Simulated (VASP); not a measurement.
# Converging a slab model of a single sheet of MgI2, part 2 of 2

Wanted: the error that each setting leaves in the work function or ionisation potential of a single sheet of MgI2.

VASP 6.6.1, plane waves and PAW; the level of theory is named at each step.

So far, highest filled level below the vacuum (eV): step 2 (the base run, PBEsol) 6.35; step 3 (another mesh, mesh points along a 3, k-mesh 3×3×1, PBEsol) 6.31; step 15 (another level, functional LDA, disp none) 6.53.

**17. Another level, functional RPBE, disp none**

This step: RPBE; plane waves and PAW (I, Mg) (VASP 6.6.1).

INCAR reads:

```
SYSTEM = MgI2
PREC = Normal
ENCUT = 350
EDIFF = 1E-06
NELM = 120
ISMEAR = 0
SIGMA = 0.05
LREAL = .FALSE.
ALGO = Normal
GGA = RP
NBANDS = 14
LORBIT = 11
LWAVE = .FALSE.
LCHARG = .FALSE.
KPAR = 4
LASPH = .TRUE.
IDIPOL = 3
LDIPOL = .TRUE.
DIPOL = 0.5 0.5 0.5
LVHAR = .TRUE.
LVACPOTAV = .TRUE.
```

POSCAR reads:

```
MgI2
1.0
    4.1400000000      0.0000000000      0.0000000000
   -2.0700000000      3.5853451720      0.0000000000
    0.0000000000      0.0000000000     18.4400000000
I Mg
2 1
Direct
    0.3333333330      0.6666666670      0.5932754880
    0.6666666670      0.3333333330      0.4067245120
    0.0000000000      0.0000000000      0.5000000000
```

KPOINTS reads:

```
Automatic mesh
0
Gamma
9 9 1
0 0 0
```

The projector-augmented-wave data sets are I and Mg (PBE family, release 64).

Started as:

```
mpirun -np 4 vasp_std
```

It took 9.2 s on 4 MPI ranks of Intel Xeon Platinum 8259CL at 2.50GHz (Skylake/Cascade Lake), shared host; peak memory 0.75 GiB; 35 s of CPU time.

Against the base run its depth below the vacuum changes by -0.10 eV.

**18. Another level, functional optB88-vdW, disp nonlocal**

This step: optB88-vdW; plane waves and PAW (I, Mg) (VASP 6.6.1).

INCAR: that of step 17 with these lines changed.

```diff
@@ -9,3 +9,8 @@
 ALGO = Normal
-GGA = RP
+GGA = BO
+AGGAC = 0
+LUSE_VDW = .TRUE.
+PARAM1 = 0.1833333333
+PARAM2 = 0.22
+LASPH = .TRUE.
 NBANDS = 14
@@ -15,3 +20,2 @@
 KPAR = 4
-LASPH = .TRUE.
 IDIPOL = 3
```

POSCAR is that of step 17.

KPOINTS is that of step 17.

Started as:

```
mpirun -np 4 vasp_std
```

Wall time 60 s (4 MPI ranks); peak memory 1.6 GiB; 3.5 min of CPU time.

Against the base run its depth below the vacuum changes by +0.19 eV.

**19. Another level, functional r2SCAN, disp none**

This step: r2SCAN; plane waves and PAW (I, Mg) (VASP 6.6.1).

INCAR: that of step 18 with these lines changed.

```diff
@@ -9,7 +9,3 @@
 ALGO = Normal
-GGA = BO
-AGGAC = 0
-LUSE_VDW = .TRUE.
-PARAM1 = 0.1833333333
-PARAM2 = 0.22
+METAGGA = R2SCAN
 LASPH = .TRUE.
```

POSCAR is that of step 18.

KPOINTS is that of step 18.

Started as:

```
mpirun -np 4 vasp_std
```

It took 30 s on 4 MPI ranks; peak memory 0.75 GiB; 98 s of CPU time.

Against the base run its depth below the vacuum changes by +0.30 eV.

**20. The series together**

Times are for 4 MPI ranks of Intel Xeon Platinum 8259CL at 2.50GHz (Skylake/Cascade Lake), shared host. The runs compared:

```csv
no.,functional,highest filled level below the vacuum (eV),time,memory (GiB)
1,LDA,6.525,6.8 s,0.65
2,PBE,6.319,9.2 s,0.74
3,RPBE,6.255,9.2 s,0.75
4,optB88-vdW,6.541,60 s,1.6
5,r2SCAN,6.650,30 s,0.75
```

**21. With spin orbit coupling**

This step: PBEsol, spin-orbit coupling; plane waves and PAW (I, Mg) (VASP 6.6.1).

For heavy elements spin-orbit coupling shifts the highest filled levels.

INCAR: that of step 19 with these lines changed.

```diff
@@ -9,5 +9,9 @@
 ALGO = Normal
-METAGGA = R2SCAN
+GGA = PS
+LNONCOLLINEAR = .TRUE.
+MAGMOM = 0 0 0 0 0 0 0 0 0
+NBANDS = 28
+GGA_COMPAT = .FALSE.
 LASPH = .TRUE.
-NBANDS = 14
+LSORBIT = .TRUE.
 LORBIT = 11
```

POSCAR is that of step 19.

KPOINTS is that of step 19.

Started as:

```
mpirun -np 4 vasp_ncl
```

Wall time 39 s (4 MPI ranks); peak memory 1.6 GiB.

This step gave:

- free energy (TOTEN): -8.640 eV
- Fermi energy: -2.578 eV
- vacuum levels: 3.197, 3.197 eV
- ionisation potentials of the upper and lower face: 5.989, 5.989 eV
- electron affinities of the upper and lower face: 2.767, 2.767 eV
- highest filled level below the vacuum: 5.989 eV
- gap on the k-mesh: 3.222 eV
- least direct gap on the k-mesh: 3.562 eV

The spin moment in the PAW sphere vanishes on all atoms.

Against the base run its depth below the vacuum changes by -0.36 eV.

**22. Cost and result by level**

Times are for 4 MPI ranks of Intel Xeon Platinum 8259CL at 2.50GHz (Skylake/Cascade Lake), shared host. The series side by side:

```csv
no.,run,electronic cycles,bands,free energy (TOTEN) (eV),pressure (GPa),eigenvalues first band,time,memory (GiB)
1,base run,20,14,-8.385,-0.3772,1,11 s,0.73
2,series over the cutoff,21,14,-8.380,-0.3988,1,6 s,0.55
3,series over the cutoff,21,14,-8.384,-0.3719,1,8.4 s,0.66
4,series over the smearing,20,14,-8.385,-0.3772,1,10 s,0.73
5,series over the smearing,20,14,-8.385,-0.3772,1,10 s,0.73
6,with spin orbit coupling,19,28,-8.640,-0.3483,5,39 s,1.6
```

**23. All runs together**

This step: slab, study of settings, base PBEsol; plane waves and PAW (VASP 6.6.1).

Derived from the runs above.

This step gave:

```
highest filled level below the vacuum : 6.351 eV
```

Energies of other functionals are not comparable and are left out. All runs:

```csv
change from the base run,level below the vacuum (eV),shift (eV),energy change (meV/atom),core seconds
base,6.351,0,0,45.6
mesh 3 x 3,6.314,-0.037,50.4,23.2
mesh 6 x 6,6.351,-0.001,0.4,39.2
mesh 12 x 12,6.351,0,0,52.8
vacuum 5 A,-,-,1.8,19.2
vacuum 8 A,-,-,0.4,21.6
vacuum 24 A,6.351,-0.001,-0.1,60
cutoff 210 eV,6.351,0,1.6,24
cutoff 280 eV,6.351,0,0.2,33.6
smearing 0.02 eV,6.351,0,0,40.8
smearing 0.4 eV,6.351,0,0,41.6
LDA,6.526,0.174,-,27.2
PBE,6.319,-0.033,-,36.8
RPBE,6.255,-0.097,-,36.8
optB88-vdW,6.541,0.189,-,240
r2SCAN,6.65,0.298,-,120
spin-orbit coupling,5.989,-0.362,-,156
```

**24. Results**

```json
{
  "highest filled level below the vacuum": "6.35 eV"
}
```

The base run puts the highest filled level 6.35 eV below the vacuum at the upper face. Among the meshes tried the largest shift is -0.04 eV (mesh 3 x 3, at 0.51 times the cost). The vacuum widths shift it by about 0.01 eV or less. The lower cutoffs shift it by about 0.01 eV or less. The smearing widths shift it by about 0.01 eV or less. With vacuum 5 A and vacuum 8 A no flat vacuum forms, so no level is given there, and the line on vacuum widths holds for the others alone. The functionals span 0.40 eV, from RPBE to r2SCAN. The program warns that it found no field-free region at its default tolerance, also in runs whose level could not be checked against a flat part of the potential; that adds doubt to those levels. The thickness of the slab was not varied, and the small cell can't reconstruct. Costs come from a shared host, and the base run also writes a finer density of states, so small ratios mean little. All runs hold the atoms as cut and share one family of PAW data sets, so relaxation and each functional's own lattice are left out.

[Lines on the potential files, build, host, timing and source positions are cut from VASP's logs without a mark.]

[Logs are printed without paths, hosts, clocks, repeated set-up lines and the standing remarks that a program may print on its own settings, such as how far it seeks lower states.]

[Hosts, paths, dates, database ids (printed as entryN), source tags and the programs' standing remarks are cut or masked in the printed files.]

[Runs that stopped without an error message from VASP are left out.]

[In band tables of VASP the shares of atoms and orbitals are scaled to a sum of 1 inside the atoms' spheres.]
